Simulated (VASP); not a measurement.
# Electronic screening in Si, part 2 of 6

Aim: the electronic dielectric tensor of Si by several methods and functionals. The cell has space group Fd-3m, a computed entry that need not be the common form of this compound. The start is a computed cell from the Materials Project.

VASP 6.6.1, plane waves and PAW; the level of theory is named at each step.

So far. Step 2 (Ground state): The cell has a gap of 0.595 eV on this mesh.

## 3. DFPT at PBE

Level of this step: PBE; plane waves and PAW (Si) (VASP).

Perturbation theory (LEPSILON) gives the dielectric tensor with local fields, and the Born charges.

Contents of INCAR:

```
SYSTEM = Si
PREC = Accurate
ENCUT = 400
EDIFF = 1E-08
NELM = 100
ISMEAR = 0
SIGMA = 0.01
LREAL = .FALSE.
ALGO = Normal
GGA = PE
NBANDS = 10
LWAVE = .FALSE.
LCHARG = .FALSE.
KPAR = 2
LEPSILON = .TRUE.
```

Contents of POSCAR:

```
Si
1.0
    0.0000000000      2.7218511865      2.7218511865
    2.7218511865      0.0000000000      2.7218511865
    2.7218511865      2.7218511865      0.0000000000
Si
2
Direct
    0.5000000000      0.5000000000      0.5000000000
    0.7500000000      0.7500000000      0.7500000000
```

Contents of KPOINTS:

```
Automatic mesh
0
Gamma
9 9 9
0 0 0
```

PAW data sets: Si (PBE family, release 64).

Launch:

```
> mpirun -np 2 vasp_std
```

The program printed:

```text
[... set-up lines as in an earlier step ...]
 entering main loop
       N       E                     dE             d eps       ncg     rms          rms(c)
DAV:   1     0.638020125690E+01    0.63802E+01   -0.29852E+03   700   0.536E+02
DAV:   2    -0.105819740055E+02   -0.16962E+02   -0.16270E+02   978   0.792E+01
DAV:   3    -0.110187910448E+02   -0.43682E+00   -0.43578E+00   880   0.120E+01
DAV:   4    -0.110220539473E+02   -0.32629E-02   -0.32626E-02   874   0.131E+00
DAV:   5    -0.110220802672E+02   -0.26320E-04   -0.26319E-04   876   0.101E-01    0.483E+00
DAV:   6    -0.109002924496E+02    0.12179E+00   -0.72977E-02   780   0.118E+00    0.295E+00
DAV:   7    -0.108444647996E+02    0.55828E-01   -0.13975E-01   798   0.175E+00    0.180E-01
DAV:   8    -0.108456527926E+02   -0.11880E-02   -0.50360E-03   794   0.416E-01    0.804E-02
DAV:   9    -0.108458527327E+02   -0.19994E-03   -0.19455E-04   888   0.900E-02    0.569E-02
DAV:  10    -0.108458770653E+02   -0.24333E-04   -0.22889E-05   818   0.291E-02    0.506E-03
DAV:  11    -0.108458776508E+02   -0.58547E-06   -0.15888E-06   926   0.718E-03    0.288E-03
DAV:  12    -0.108458778789E+02   -0.22817E-06   -0.41623E-07   756   0.421E-03    0.755E-04
DAV:  13    -0.108458778866E+02   -0.76122E-08   -0.26820E-09   770   0.359E-04
   1 F= -.10845878E+02 E0= -.10845878E+02  d E =-.259012E-33
 Linear response reoptimize wavefunctions to high precision
DAV:   1    -0.108458778914E+02   -0.48747E-08   -0.55524E-10   780   0.165E-04
DAV:   2    -0.108458778915E+02   -0.34902E-10   -0.69299E-12   418   0.174E-05
 Linear response G [H, r] |phi>, progress :
  Direction:   1
       N       E                     dE             d eps       ncg     rms
RMM:   1    -0.429709148004E+02   -0.42971E+02   -0.46363E+00  1769   0.428E+01
RMM:   2    -0.338427449415E+02    0.91282E+01   -0.34429E+00  1133   0.108E+01
RMM:   3    -0.338090485414E+02    0.33696E-01   -0.98252E-02  1141   0.172E+00
RMM:   4    -0.338069955393E+02    0.20530E-02   -0.22111E-03  1192   0.283E-01
RMM:   5    -0.338069746756E+02    0.20864E-04   -0.80438E-05  1198   0.494E-02
RMM:   6    -0.338069733920E+02    0.12836E-05   -0.45751E-06  1229   0.977E-03
RMM:   7    -0.338069732468E+02    0.14516E-06   -0.37713E-06  1231   0.195E-03
RMM:   8    -0.338069730341E+02    0.21274E-06   -0.16807E-05  1208   0.470E-04
RMM:   9    -0.338069731990E+02   -0.16489E-06   -0.25012E-05   955   0.171E-04
RMM:  10    -0.338069732361E+02   -0.37132E-07   -0.55574E-07   724   0.113E-04
RMM:  11    -0.338069732365E+02   -0.37565E-09   -0.99513E-08   613   0.107E-04
 Linear response G [H, r] |phi>, progress :
  Direction:   2
       N       E                     dE             d eps       ncg     rms
RMM:   1    -0.422398751784E+02   -0.42240E+02   -0.37214E+01  1728   0.410E+01
RMM:   2    -0.350125353768E+02    0.72273E+01   -0.27656E+00  1124   0.100E+01
RMM:   3    -0.349916382577E+02    0.20897E-01   -0.75773E-02  1137   0.155E+00
RMM:   4    -0.349904855225E+02    0.11527E-02   -0.19483E-03  1183   0.263E-01
RMM:   5    -0.349904547856E+02    0.30737E-04   -0.80290E-05  1188   0.465E-02
RMM:   6    -0.349904528305E+02    0.19551E-05   -0.43239E-06  1239   0.937E-03
RMM:   7    -0.349904526759E+02    0.15455E-06   -0.74899E-07  1219   0.191E-03
RMM:   8    -0.349904527066E+02   -0.30689E-07   -0.25472E-07  1209   0.465E-04
RMM:   9    -0.349904524495E+02    0.25708E-06    0.51551E-07   960   0.177E-04
RMM:  10    -0.349904525511E+02   -0.10163E-06   -0.44124E-06   736   0.121E-04
RMM:  11    -0.349904525480E+02    0.31099E-08    0.44796E-07   613   0.115E-04
RMM:  12    -0.349904525513E+02   -0.32797E-08   -0.20429E-06   497   0.113E-04
RMM:  13    -0.349904525474E+02    0.38744E-08    0.15896E-07   429   0.113E-04
 Linear response G [H, r] |phi>, progress :
  Direction:   3
       N       E                     dE             d eps       ncg     rms
RMM:   1    -0.208453766824E+02   -0.20845E+02    0.11567E+02  1652   0.372E+01
RMM:   2    -0.184104313140E+02    0.24349E+01   -0.24654E+00  1116   0.874E+00
RMM:   3    -0.183672155366E+02    0.43216E-01   -0.92825E-02  1144   0.137E+00
RMM:   4    -0.183630981792E+02    0.41174E-02   -0.22019E-03  1185   0.243E-01
RMM:   5    -0.183630495702E+02    0.48609E-04   -0.73709E-05  1210   0.443E-02
RMM:   6    -0.183630481779E+02    0.13923E-05   -0.20934E-06  1223   0.900E-03
RMM:   7    -0.183630481623E+02    0.15596E-07    0.11719E-06  1213   0.187E-03
RMM:   8    -0.183630481829E+02   -0.20670E-07    0.51878E-06  1167   0.502E-04
RMM:   9    -0.183630481678E+02    0.15170E-07    0.14873E-05  1006   0.219E-04
RMM:  10    -0.183630482296E+02   -0.61805E-07    0.72508E-06   755   0.165E-04
RMM:  11    -0.183630482215E+02    0.80663E-08    0.21172E-06   579   0.161E-04
RMM:  12    -0.183630482210E+02    0.48748E-09    0.29815E-06   454   0.158E-04
RMM:  13    -0.183630482210E+02    0.68709E-11    0.39143E-08   386   0.157E-04
 Linear response to external field (no local field effect), progress :
  Direction:   1
       N       E                     dE             d eps       ncg     rms          rms(c)
RMM:   1    -0.181567973015E+01   -0.18157E+01   -0.89876E+00  1561   0.403E+00
RMM:   2    -0.187267708034E+01   -0.56997E-01   -0.20252E-02  1128   0.789E-01
RMM:   3    -0.187294439273E+01   -0.26731E-03   -0.26875E-04  1134   0.804E-02
RMM:   4    -0.187294650731E+01   -0.21146E-05   -0.32811E-06  1177   0.109E-02
RMM:   5    -0.187294653740E+01   -0.30096E-07   -0.54152E-08  1152   0.133E-03
RMM:   6    -0.187294653795E+01   -0.54515E-09   -0.15389E-09  1102   0.206E-04
 change of polarisation eV/A/(eV/A) component  1 :     3.746     2.263     0.415
 dielectric tensor                  component  1 :    17.807    10.154     1.860
 Linear response to external field (no local field effect), progress :
  Direction:   2
       N       E                     dE             d eps       ncg     rms          rms(c)
RMM:   1    -0.182940982128E+01   -0.18294E+01   -0.89627E+00  1562   0.405E+00
RMM:   2    -0.188787357541E+01   -0.58464E-01   -0.19854E-02  1138   0.773E-01
RMM:   3    -0.188813261803E+01   -0.25904E-03   -0.25906E-04  1138   0.779E-02
RMM:   4    -0.188813463330E+01   -0.20153E-05   -0.31266E-06  1182   0.105E-02
RMM:   5    -0.188813466198E+01   -0.28677E-07   -0.51825E-08  1155   0.127E-03
RMM:   6    -0.188813466241E+01   -0.42837E-09   -0.13324E-09  1112   0.195E-04
 change of polarisation eV/A/(eV/A) component  2 :     2.263     3.776    -0.466
 dielectric tensor                  component  2 :    10.154    17.944    -2.091
 Linear response to external field (no local field effect), progress :
  Direction:   3
       N       E                     dE             d eps       ncg     rms          rms(c)
RMM:   1    -0.635073268115E+00   -0.63507E+00   -0.30187E+00  1528   0.278E+00
RMM:   2    -0.653991316954E+00   -0.18918E-01   -0.81039E-03  1127   0.554E-01
RMM:   3    -0.654101214215E+00   -0.10990E-03   -0.10549E-04  1125   0.595E-02
RMM:   4    -0.654102082727E+00   -0.86851E-06   -0.15336E-06  1150   0.824E-03
RMM:   5    -0.654102096677E+00   -0.13950E-07   -0.29707E-08  1143   0.107E-03
RMM:   6    -0.654102096970E+00   -0.29274E-09   -0.10688E-09  1075   0.174E-04
 change of polarisation eV/A/(eV/A) component  3 :     0.415    -0.466     1.308
 dielectric tensor                  component  3 :     1.860    -2.091     6.870
 Linear response to external field, progress :
  Direction:   1
       N       E                     dE             d eps       ncg     rms          rms(c)
RMM:   1    -0.142635114118E+01   -0.14264E+01   -0.69860E+00  3293   0.361E+00
RMM:   2    -0.147150377097E+01   -0.45153E-01   -0.16195E-02  2400   0.702E-01    0.157E+00
RMM:   3    -0.143677614439E+01    0.34728E-01   -0.21485E-02  2386   0.725E-01    0.884E-01
RMM:   4    -0.149261145026E+01   -0.55835E-01   -0.24604E-02  2379   0.803E-01    0.176E-01
RMM:   5    -0.151479076452E+01   -0.22179E-01   -0.10409E-03  2391   0.210E-01    0.403E-02
RMM:   6    -0.151566189688E+01   -0.87113E-03   -0.28146E-05  2481   0.318E-02    0.198E-02
RMM:   7    -0.151651933060E+01   -0.85743E-03   -0.12088E-05  2419   0.222E-02    0.218E-03
RMM:   8    -0.151655006679E+01   -0.30736E-04   -0.22559E-07  2578   0.263E-03    0.666E-04
RMM:   9    -0.151656678639E+01   -0.16720E-04   -0.50967E-08  2487   0.147E-03    0.260E-04
RMM:  10    -0.151656992141E+01   -0.31350E-05    0.21716E-09  2433   0.221E-04    0.959E-05
RMM:  11    -0.151656869258E+01    0.12288E-05    0.12143E-09  1679   0.461E-05    0.192E-05
RMM:  12    -0.151656888185E+01   -0.18927E-06   -0.14693E-08  1061   0.409E-05    0.225E-06
 change of polarisation eV/A/(eV/A) component  1 :     2.808     1.500     0.349
 dielectric tensor                  component  1 :    13.601     6.732     1.566
 Linear response to external field, progress :
  Direction:   2
       N       E                     dE             d eps       ncg     rms          rms(c)
RMM:   1    -0.142719014789E+01   -0.14272E+01   -0.69944E+00  3313   0.362E+00
RMM:   2    -0.147151318418E+01   -0.44323E-01   -0.15921E-02  2411   0.704E-01    0.157E+00
RMM:   3    -0.143677684397E+01    0.34736E-01   -0.21490E-02  2397   0.725E-01    0.884E-01
RMM:   4    -0.149261055938E+01   -0.55834E-01   -0.24612E-02  2391   0.803E-01    0.176E-01
RMM:   5    -0.151478745383E+01   -0.22177E-01   -0.10412E-03  2396   0.210E-01    0.403E-02
RMM:   6    -0.151566256576E+01   -0.87511E-03   -0.28121E-05  2496   0.318E-02    0.198E-02
RMM:   7    -0.151651911283E+01   -0.85655E-03   -0.12107E-05  2420   0.223E-02    0.218E-03
RMM:   8    -0.151655005352E+01   -0.30941E-04   -0.22610E-07  2589   0.264E-03    0.668E-04
RMM:   9    -0.151656673286E+01   -0.16679E-04   -0.50822E-08  2495   0.147E-03    0.262E-04
RMM:  10    -0.151656986903E+01   -0.31362E-05    0.33409E-09  2426   0.222E-04    0.957E-05
RMM:  11    -0.151656864585E+01    0.12232E-05   -0.51026E-09  1697   0.468E-05    0.192E-05
RMM:  12    -0.151656883388E+01   -0.18803E-06    0.10593E-09  1066   0.415E-05    0.222E-06
 change of polarisation eV/A/(eV/A) component  2 :     1.416     2.808    -0.220
 dielectric tensor                  component  2 :     6.351    13.601    -0.989
 Linear response to external field, progress :
  Direction:   3
       N       E                     dE             d eps       ncg     rms          rms(c)
RMM:   1    -0.142662151845E+01   -0.14266E+01   -0.69887E+00  3310   0.362E+00
RMM:   2    -0.147151224849E+01   -0.44891E-01   -0.15966E-02  2411   0.704E-01    0.157E+00
RMM:   3    -0.143677689759E+01    0.34735E-01   -0.21490E-02  2397   0.725E-01    0.884E-01
RMM:   4    -0.149261079687E+01   -0.55834E-01   -0.24612E-02  2391   0.803E-01    0.176E-01
RMM:   5    -0.151478738162E+01   -0.22177E-01   -0.10412E-03  2397   0.210E-01    0.403E-02
RMM:   6    -0.151566265656E+01   -0.87527E-03   -0.28128E-05  2492   0.318E-02    0.198E-02
RMM:   7    -0.151651910478E+01   -0.85645E-03   -0.12103E-05  2422   0.223E-02    0.218E-03
RMM:   8    -0.151655005647E+01   -0.30952E-04   -0.22589E-07  2584   0.264E-03    0.668E-04
RMM:   9    -0.151656672956E+01   -0.16673E-04   -0.49831E-08  2486   0.147E-03    0.262E-04
RMM:  10    -0.151656986650E+01   -0.31369E-05    0.65396E-09  2444   0.222E-04    0.957E-05
RMM:  11    -0.151656864375E+01    0.12227E-05   -0.89705E-09  1681   0.468E-05    0.192E-05
RMM:  12    -0.151656883252E+01   -0.18877E-06   -0.43451E-09  1054   0.415E-05    0.222E-06
 change of polarisation eV/A/(eV/A) component  3 :     0.265     0.930     2.808
 dielectric tensor                  component  3 :     1.191     4.172    13.601
 Born effective charges drift removed
```

Elapsed: 36 s, on 2 MPI ranks of Intel Xeon 6975P-C (Granite Rapids), shared host; peak memory 0.36 GiB; 66 s of CPU time.

OUTCAR, selected parts (step 3):

```text
 Found     35 irreducible k-points:

   k-points           NKPTS =     35   k-points in BZ     NKDIM =     35   number of bands    NBANDS=     10

   NELECT =       8.0000    total number of electrons

  Total        0.3145967      0.3145967      0.3145967      0.0000000     -0.0000000      0.0000000
  in kB       12.4980302     12.4980302     12.4980302      0.0000000     -0.0000000      0.0000000
  external PRESSURE =      12.4980302 kB  Pullay stress =       0.0000000 kB

 POSITION                                       TOTAL-FORCE (eV/Angst)
 -----------------------------------------------------------------------------------
      2.72185      2.72185      2.72185         0.000000      0.000000      0.000000
      4.08278      4.08278      4.08278        -0.000000     -0.000000     -0.000000
 -----------------------------------------------------------------------------------
    total drift:                                0.000000      0.000000     -0.000000

 MACROSCOPIC STATIC DIELECTRIC TENSOR (including local field effects in DFT)
 ------------------------------------------------------
          13.600739    -0.000000     0.000000
           0.000000    13.600739    -0.000000
           0.000000     0.000000    13.600739
 ------------------------------------------------------

 PIEZOELECTRIC TENSOR (including local field effects)  for field in x, y, z        (C/m^2)
          XX          YY          ZZ          XY          YZ          ZX
  --------------------------------------------------------------------------------
  x    -0.00000    -0.00000    -0.00000     0.00000    -0.00000    -0.00000
  y     0.00000    -0.00000     0.00000    -0.00000     0.00000    -0.00000
  z     0.00000     0.00000    -0.00000     0.00000    -0.00000     0.00000

 BORN EFFECTIVE CHARGES (including local field effects) (in |e|, cummulative output)
 ---------------------------------------------------------------------------------
 ion    1
    1     0.00000    -0.00000    -0.00000
    2    -0.00000     0.00000    -0.00000
    3     0.00000     0.00000     0.00000
 ion    2
    1    -0.00000     0.00000     0.00000
    2     0.00000    -0.00000     0.00000
    3     0.00000     0.00000    -0.00000

[... 7 parts as in an earlier step ...]

[... 2 further parts left out ...]
```

Energies printed during the response cycles are not total energies of the cell.

Numbers from this step:

| Item | Value |
| --- | --- |
| Fermi energy | 5.836 eV |
| pressure | 1.250 GPa |
| gap on the k-mesh | 0.5980 eV |

Electronic dielectric tensor with local fields:

```
13.60  0.00  0.00
 0.00 13.60  0.00
 0.00  0.00 13.60
```

The Born effective charge vanishes on all sites.

The mean electronic (clamped-ion) dielectric constant is 13.6.

(Continued in part 3 of 6.)

[Lines on the potential files, build, host, timing and source positions are cut from VASP's logs without a mark.]

[Logs are printed without paths, hosts, clocks, repeated set-up lines and the standing remarks that a program may print on its own settings, such as how far it seeks lower states.]

[Hosts, paths, dates, database ids (printed as entryN), source tags and the programs' standing remarks are cut or masked in the printed files.]
